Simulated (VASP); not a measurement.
# CrSiTe3: the band gap up a ladder of functionals, part 3 of 6

Aim: compute the gap of CrSiTe3 from the cheapest level upwards and hold each value against experiment. The start is a computed cell from the Materials Project.

VASP 6.6.1, plane waves and PAW; the level of theory is named at each step.

So far, least gap on mesh and path (eV): step 2 (bands, level LDA, k 3×3×3) 0.459; step 3 (bands, level PBEsol, k 3×3×3) 0.517.

## (4) Bands with r2SCAN, k 3×3×3

This step: r2SCAN, spin-polarised from a ferromagnetic start; plane waves and PAW (Cr_pv, Si, Te) (VASP 6.6.1).

r2SCAN adds the kinetic-energy density, costs more than a GGA and is run with LASPH.

Contents of INCAR:

```
SYSTEM = CrSiTe3
PREC = Accurate
ENCUT = 400
EDIFF = 1E-06
NELM = 100
ISMEAR = 0
SIGMA = 0.02
LREAL = .FALSE.
ALGO = Normal
METAGGA = R2SCAN
LASPH = .TRUE.
NBANDS = 67
ISPIN = 2
MAGMOM = 3 3 0 0 0 0 0 0 0 0
LMAXMIX = 4
LORBIT = 11
LWAVE = .FALSE.
LCHARG = .FALSE.
KPAR = 2
NCORE = 4
```

Contents of POSCAR:

```
CrSiTe3
1.0
    3.4152614328      1.9718021076      7.2576780084
   -3.4152614328      1.9718021076      7.2576780084
    0.0000000000     -3.9436042152      7.2576780084
Cr Si Te
2 2 6
Direct
    0.6661873000      0.6661873000      0.6661873000
    0.3338127000      0.3338127000      0.3338127000
    0.0522024200      0.0522024200      0.0522024200
    0.9477975800      0.9477975800      0.9477975800
    0.7211835100      0.0776504400      0.4397477900
    0.4397477900      0.7211835100      0.0776504400
    0.0776504400      0.4397477900      0.7211835100
    0.9223495600      0.5602522100      0.2788164900
    0.5602522100      0.2788164900      0.9223495600
    0.2788164900      0.9223495600      0.5602522100
```

Contents of KPOINTS:

```
Automatic mesh
0
Gamma
3 3 3
0 0 0
```

Contents of KPOINTS_OPT:

```
Line mode
12
Line-mode
Reciprocal
  0.00000000   0.00000000   0.00000000 GAMMA
  0.50000000   0.00000000   0.00000000 L

  0.50000000   0.00000000   0.00000000 L
  0.50000000   0.21587515  -0.21587515 B1

  0.78412485   0.50000000   0.21587515 B
  0.50000000   0.50000000   0.50000000 Z

  0.50000000   0.50000000   0.50000000 Z
  0.00000000   0.00000000   0.00000000 GAMMA

  0.00000000   0.00000000   0.00000000 GAMMA
  0.35793758   0.00000000  -0.35793758 X

  0.64206242   0.35793758   0.00000000 Q
  0.50000000   0.50000000   0.00000000 F

  0.50000000   0.50000000   0.00000000 F
  0.64206242   0.64206242   0.21587515 P1

  0.64206242   0.64206242   0.21587515 P1
  0.50000000   0.50000000   0.50000000 Z

  0.50000000   0.00000000   0.00000000 L
  0.78412485   0.35793758   0.35793758 P
```

Potentials, in the order of the species: Cr_pv, Si and Te (PBE family, release 64).

The run is started by

```console
$ mpirun -np 8 vasp_std
```

Numbers of over 12 decimals in the logs are rounded to 6 here.

What it wrote:

```text
[banner, memory and clock lines left out]
running    8 mpi-ranks, on    1 nodes
[...]
[... a notice as in an earlier step ...]

 LDA part: xc-table for (None), standard interpolation
 POSCAR, INCAR and KPOINTS ok, starting setup
[...]
entering main loop
       N       E                     dE             d eps       ncg     rms          rms(c)
DAV:   1     0.216041423030E+03    0.21604E+03   -0.25827E+04  1784   0.729E+02
DAV:   2    -0.187105487225E+03   -0.40315E+03   -0.37598E+03  1786   0.188E+02
DAV:   3    -0.215443284365E+03   -0.28338E+02   -0.27848E+02  1967   0.528E+01
DAV:   4    -0.216035127401E+03   -0.59184E+00   -0.58773E+00  1944   0.749E+00
[...]
DAV:  24    -0.203525408775E+03    0.18463E-05   -0.59661E-07  1385   0.303E-03    0.522E-02
DAV:  25    -0.203525412626E+03   -0.38506E-05   -0.40324E-07  1238   0.269E-03    0.873E-03
DAV:  26    -0.203525412487E+03    0.13903E-06   -0.42684E-08   867   0.899E-04
   1 F= -.20352541E+03 E0= -.20352541E+03  d E =-.550814E-58  mag=     6.0000
 Start KPOINTS_OPT (optional k-point list driver)
k-point batch [1-6\108]
       N       E                     dE             ncg
DAV:   1    -0.167451169714E+03   -0.17919E+04     1784
DAV:   2    -0.254530949518E+04   -0.23779E+04     1820
DAV:   3    -0.269835607316E+04   -0.15305E+03     1935
DAV:   4    -0.270155997808E+04   -0.32039E+01     1984
DAV:   5    -0.270169457574E+04   -0.13460E+00     2328
DAV:   6    -0.270169550669E+04   -0.93094E-03     1877
DAV:   7    -0.270169553266E+04   -0.25977E-04     2112
DAV:   8    -0.270169553317E+04   -0.51003E-06     1541
[...]
k-point batch [103-108\108]
       N       E                     dE             ncg
DAV:   1    -0.128144774421E+03   -0.70071E+04     1792
DAV:   2    -0.254291616523E+04   -0.24148E+04     1823
DAV:   3    -0.270594747608E+04   -0.16303E+03     1944
DAV:   4    -0.270949853654E+04   -0.35511E+01     2064
DAV:   5    -0.270964659413E+04   -0.14806E+00     2248
DAV:   6    -0.270964765208E+04   -0.10580E-02     1845
DAV:   7    -0.270964768196E+04   -0.29881E-04     2106
DAV:   8    -0.270964768257E+04   -0.61177E-06     1525
```

The job ended after 11 min (8 MPI ranks of Intel Xeon 6975P-C (Granite Rapids), shared host; peak memory 2.4 GiB).

OUTCAR, selected parts (step 4):

```text
  Total       -0.0573100     -0.0573100     -0.1815606      0.0000004      0.0000000     -0.0000000
  in kB       -0.3131155     -0.3131155     -0.9919640      0.0000021      0.0000000     -0.0000000
  external PRESSURE =      -0.5393983 kB  Pullay stress =       0.0000000 kB

 POSITION                                       TOTAL-FORCE (eV/Angst)
 -----------------------------------------------------------------------------------
      0.00000      0.00000     14.50492        -0.000000      0.000000     -0.000288
      0.00000      0.00000      7.26812        -0.000000      0.000000      0.000288
      0.00000      0.00000      1.13661        -0.000000     -0.000000     -0.006478
      0.00000      0.00000     20.63643        -0.000000      0.000000      0.006478
      2.19783     -0.15905      8.98923        -0.002426      0.017825     -0.001461
     -0.96118      1.98290      8.98923        -0.014223     -0.011014     -0.001461
     -1.23666     -1.82386      8.98923         0.016650     -0.006811     -0.001461
      1.23666      1.82386     12.78381        -0.016650      0.006811      0.001461
      0.96118     -1.98290     12.78381         0.014223      0.011014      0.001461
     -2.19783      0.15905     12.78381         0.002426     -0.017825      0.001461
 -----------------------------------------------------------------------------------
    total drift:                               -0.000000      0.000000      0.000000

  FREE ENERGIE OF THE ION-ELECTRON SYSTEM (eV)
  ---------------------------------------------------
  free  energy   TOTEN  =      -203.5254124868 eV

  energy  without entropy=     -203.5254124868  energy(sigma->0) =     -203.52541249

 magnetization (x)
# of ion       s       p       d       tot
------------------------------------------
    1        0.076   0.044   3.159   3.279
    2        0.076   0.044   3.159   3.279
    3        0.004   0.027   0.000   0.031
    4        0.004   0.027   0.000   0.031
    5       -0.004  -0.128   0.005  -0.127
    6       -0.004  -0.128   0.005  -0.127
    7       -0.004  -0.128   0.005  -0.127
    8       -0.004  -0.128   0.005  -0.127
    9       -0.004  -0.128   0.005  -0.127
   10       -0.004  -0.128   0.005  -0.127
--------------------------------------------------
tot          0.135  -0.626   6.346   5.855

[... 2 parts as in an earlier step ...]

[... 1 further part left out ...]
[key lines of the parts left out:]
E-fermi :   5.0808
```

Spin up. Electronic bands along the path, in eV, zero at the valence-band top; v1 is the highest filled band, c1 the lowest empty one:

```csv
point,v4,v3,v2,v1,c1,c2,c3,c4
Γ,-1.17,-0.42,0.00,0.00,1.19,1.19,1.80,1.81
0.45 of the way,-1.09,-0.90,-0.46,-0.31,1.17,1.22,1.38,1.64
L,-1.15,-1.03,-0.94,-0.40,0.86,1.35,1.41,1.57
0.55 of the way,-1.09,-0.84,-0.74,-0.53,1.01,1.25,1.42,1.77
B1,-1.18,-0.90,-0.76,-0.53,0.93,1.19,1.51,1.77
jump to B,-1.18,-0.90,-0.76,-0.53,0.93,1.19,1.51,1.77
0.55 of the way,-1.15,-1.11,-0.52,-0.27,0.86,1.16,1.31,1.62
Z,-1.41,-0.77,-0.02,-0.02,0.94,0.94,1.80,1.81
0.55 of the way,-1.35,-0.61,0.00,0.00,1.09,1.09,1.81,1.81
Γ,-1.17,-0.42,0.00,0.00,1.19,1.19,1.80,1.81
0.55 of the way,-1.09,-0.97,-0.56,-0.47,0.99,1.31,1.38,1.70
X,-1.06,-0.97,-0.73,-0.54,0.96,1.31,1.39,1.80
jump to Q,-1.06,-0.97,-0.73,-0.54,0.96,1.31,1.39,1.80
0.45 of the way,-1.07,-1.04,-0.78,-0.66,0.88,1.22,1.50,1.67
F,-1.14,-1.00,-0.89,-0.70,0.81,1.17,1.57,1.62
0.55 of the way,-1.11,-1.02,-0.83,-0.71,0.83,1.14,1.58,1.60
P1,-1.12,-0.98,-0.78,-0.72,0.87,1.07,1.53,1.61
0.45 of the way,-1.20,-1.06,-0.52,-0.37,0.95,1.16,1.27,1.55
Z,-1.41,-0.77,-0.02,-0.02,0.94,0.94,1.80,1.81
jump to L,-1.15,-1.03,-0.94,-0.40,0.86,1.35,1.41,1.57
0.55 of the way,-1.10,-1.03,-0.82,-0.57,0.91,1.12,1.48,1.62
P,-1.12,-0.98,-0.78,-0.72,0.87,1.07,1.53,1.61
```

Of the projections kept (Cr, Si, Te), the largest for each band there; the rest of the weight can lie on other orbitals:

```csv
point,v4,v3,v2,v1,c1,c2,c3,c4
Γ,Cr 0.58,Te 0.92,Te 0.85,Te 0.85,Cr 0.69,Cr 0.69,Cr 1.00,Cr 1.00
L,Cr 0.66,Cr 0.52,Cr 0.60,Te 0.73,Cr 0.69,Cr 0.62,Cr 0.68,Cr 0.59
B1,Cr 0.58,Te 0.66,Cr 0.48,Te 0.68,Cr 0.70,Cr 0.65,Cr 0.70,Cr 0.88
B,Cr 0.58,Te 0.66,Cr 0.48,Te 0.68,Cr 0.70,Cr 0.65,Cr 0.70,Cr 0.88
Z,Te 0.64,Cr 0.57,Te 0.85,Te 0.85,Cr 0.74,Cr 0.74,Cr 1.00,Cr 0.52
Γ,Cr 0.58,Te 0.92,Te 0.85,Te 0.85,Cr 0.69,Cr 0.69,Cr 1.00,Cr 1.00
```

The gap is 0.68 eV, indirect. Against LDA that is +0.23 eV; this run took 4.1 times the core time.

## (5) Bands with TB-mBJ, k 3×3×3

This step: TB-mBJ, spin-polarised from a ferromagnetic start; plane waves and PAW (Cr_pv, Si, Te) (VASP 6.6.1).

TB-mBJ is a local potential fitted to gaps: it costs far less than a hybrid but gives no energy.

INCAR, as its differences from that of step 4:

```diff
@@ -4,3 +4,3 @@
 EDIFF = 1E-06
-NELM = 100
+NELM = 150
 ISMEAR = 0
@@ -9,3 +9,3 @@
 ALGO = Normal
-METAGGA = R2SCAN
+METAGGA = MBJ
 LASPH = .TRUE.
```

POSCAR is that of step 4.

KPOINTS is that of step 4.

KPOINTS_OPT is that of step 4.

The run is started by

```console
$ mpirun -np 8 vasp_std
```

What it wrote:

```text
[... set-up lines as in an earlier step ...]
 entering main loop
       N       E                     dE             d eps       ncg     rms          rms(c)
DAV:   1     0.251528041116E+04    0.25153E+04   -0.24987E+04  1784   0.709E+02
DAV:   2     0.213263222843E+04   -0.38265E+03   -0.35616E+03  1794   0.182E+02
DAV:   3     0.210646311673E+04   -0.26169E+02   -0.25697E+02  2029   0.496E+01
DAV:   4     0.210575288330E+04   -0.71023E+00   -0.55604E+00  2026   0.688E+00
[...]
DAV:  28     0.170352607481E+04   -0.42826E+03   -0.33121E+03  2328   0.459E+01    0.112E+03
DAV:  29     0.852292633129E+03   -0.85123E+03   -0.35769E+04  1855   0.706E+02    0.100E+03
DAV:  30    -0.143038794071E+05   -0.15156E+05   -0.49369E+04  2226   0.267E+03BRMIX: very serious problems
 the old and the new charge density differ
 old charge density:    67.99995 new   68.00066
BRMIX: very serious problems
 the old and the new charge density differ
 old charge density:    67.99995 new   68.00066
    0.122E+03
DAV:  31     0.149130740411E+04    0.15795E+05   -0.41853E+03  1776   0.195E+02    0.103E+03
DAV:  32    -0.351104100454E+04   -0.50023E+04   -0.19512E+04  2059   0.711E+02BRMIX: very serious problems
 the old and the new charge density differ
 old charge density:    68.00013 new   70.59151
BRMIX: very serious problems
 the old and the new charge density differ
 old charge density:    68.00013 new   70.59151
    0.118E+03
DAV:  33     0.183214421790E+04    0.53432E+04   -0.10422E+04  1682   0.656E+02BRMIX: very serious problems
 the old and the new charge density differ
 old charge density:    70.59151 new   70.19237
BRMIX: very serious problems
 the old and the new charge density differ
 old charge density:    70.59151 new   70.19237
    0.273E+02
 WARNING: Sub-Space-Matrix is not hermitian in DAV            1
  1.281301061367745E-005
 WARNING: Sub-Space-Matrix is not hermitian in DAV            1
  1.281301061367745E-005
 WARNING: Sub-Space-Matrix is not hermitian in DAV            1
  1.281301061367745E-005
 WARNING: Sub-Space-Matrix is not hermitian in DAV            1
  1.281301061367745E-005
DAV:  34    -0.637919323754E+03   -0.24701E+04   -0.16338E+04  1911   0.103E+02BRMIX: very serious problems
 the old and the new charge density differ
 old charge density:    70.19237 new   77.40558
BRMIX: very serious problems
 the old and the new charge density differ
 old charge density:    70.19237 new   77.40558
    0.223E+03
 WARNING: Sub-Space-Matrix is not hermitian in DAV            6
 -3.669043227162789E-005
 WARNING: Sub-Space-Matrix is not hermitian in DAV            6
 WARNING: Sub-Space-Matrix is not hermitian in DAV            6
 -3.669043227162789E-005
 WARNING: Sub-Space-Matrix is not hermitian in DAV            6
 -3.669043227162789E-005
 -3.669043227162789E-005
[...]
-1410.27219228622
 WARNING: Sub-Space-Matrix is not hermitian in DAV            9
  -541.936127361805
 WARNING: Sub-Space-Matrix is not hermitian in DAV           10
  -587.637179740014
 WARNING: Sub-Space-Matrix is not hermitian in DAV           11
  -459.603241242405
 WARNING: Sub-Space-Matrix is not hermitian in DAV           12
  -288.258351489628
 WARNING: Sub-Space-Matrix is not hermitian in DAV           13
  -1030.09323952315
 WARNING: Sub-Space-Matrix is not hermitian in DAV           14
  -124.233798581667
 WARNING: Sub-Space-Matrix is not hermitian in DAV           15
  -830.199002877068
 WARNING: Sub-Space-Matrix is not hermitian in DAV           16
  -1410.27219228622
 WARNING: Sub-Space-Matrix is not hermitian in DAV            9
  -541.936127361805
 WARNING: Sub-Space-Matrix is not hermitian in DAV           10
  -587.637179740014
 WARNING: Sub-Space-Matrix is not hermitian in DAV           11
  -459.603241242405
 WARNING: Sub-Space-Matrix is not hermitian in DAV           12
  -288.258351489628
 WARNING: Sub-Space-Matrix is not hermitian in DAV           13
  -1030.09323952315
 WARNING: Sub-Space-Matrix is not hermitian in DAV           14
  -124.233798581667
 WARNING: Sub-Space-Matrix is not hermitian in DAV           15
  -830.199002877068
 WARNING: Sub-Space-Matrix is not hermitian in DAV           16
  -1410.27219228622
 WARNING: Sub-Space-Matrix is not hermitian in DAV            9
  -541.936127361805
 WARNING: Sub-Space-Matrix is not hermitian in DAV           10
  -587.637179740014
 WARNING: Sub-Space-Matrix is not hermitian in DAV           11
  -459.603241242405
 WARNING: Sub-Space-Matrix is not hermitian in DAV           12
  -288.258351489628
 WARNING: Sub-Space-Matrix is not hermitian in DAV           13
  -1030.09323952315
 WARNING: Sub-Space-Matrix is not hermitian in DAV           14
  -124.233798581667
 WARNING: Sub-Space-Matrix is not hermitian in DAV           15
  -830.199002877068
 WARNING: Sub-Space-Matrix is not hermitian in DAV           16
  -1410.27219228622
 -----------------------------------------------------------------------------
|                                                                             |
|     EEEEEEE  RRRRRR   RRRRRR   OOOOOOO  RRRRRR      ###     ###     ###     |
|     E        R     R  R     R  O     O  R     R     ###     ###     ###     |
|     E        R     R  R     R  O     O  R     R     ###     ###     ###     |
|     EEEEE    RRRRRR   RRRRRR   O     O  RRRRRR       #       #       #      |
|     E        R   R    R   R    O     O  R   R                               |
|     E        R    R   R    R   O     O  R    R      ###     ###     ###     |
|     EEEEEEE  R     R  R     R  OOOOOOO  R     R     ###     ###     ###     |
|                                                                             |
|     EDDAV: Call to ZHEGV failed. Returncode = 10 2 16                       |
|                                                                             |
|       ---->  I REFUSE TO CONTINUE WITH THIS SICK JOB ... BYE!!! <----       |
|                                                                             |
 -----------------------------------------------------------------------------

Abort(1) on node <host> (rank 0 in comm 0): application called MPI_Abort(MPI_COMM_WORLD, 1) - process 0
Abort(1) on node <host> (rank 3 in comm 0): application called MPI_Abort(MPI_COMM_WORLD, 1) - process 3
Abort(1) on node <host> (rank 1 in comm 0): application called MPI_Abort(MPI_COMM_WORLD, 1) - process 1
```

Elapsed: 3.5 min, on 8 MPI ranks.

The run ended with an error.

VASP's message: “EDDAV: Call to ZHEGV failed. Returncode = 10 2 16”. No number of this run is used.

(Part 3 of 6 ends here.)

[Lines on the potential files, build, host, timing and source positions are cut from VASP's logs without a mark.]

[Logs are printed without paths, hosts, clocks, repeated set-up lines and the standing remarks that a program may print on its own settings, such as how far it seeks lower states.]

[Hosts, paths, dates, database ids (printed as entryN), source tags and the programs' standing remarks are cut or masked in the printed files.]

[A measured line is paired with the nearest computed mode of its activity, which favours agreement.]

[In band tables of VASP the shares of atoms and orbitals are scaled to a sum of 1 inside the atoms' spheres.]
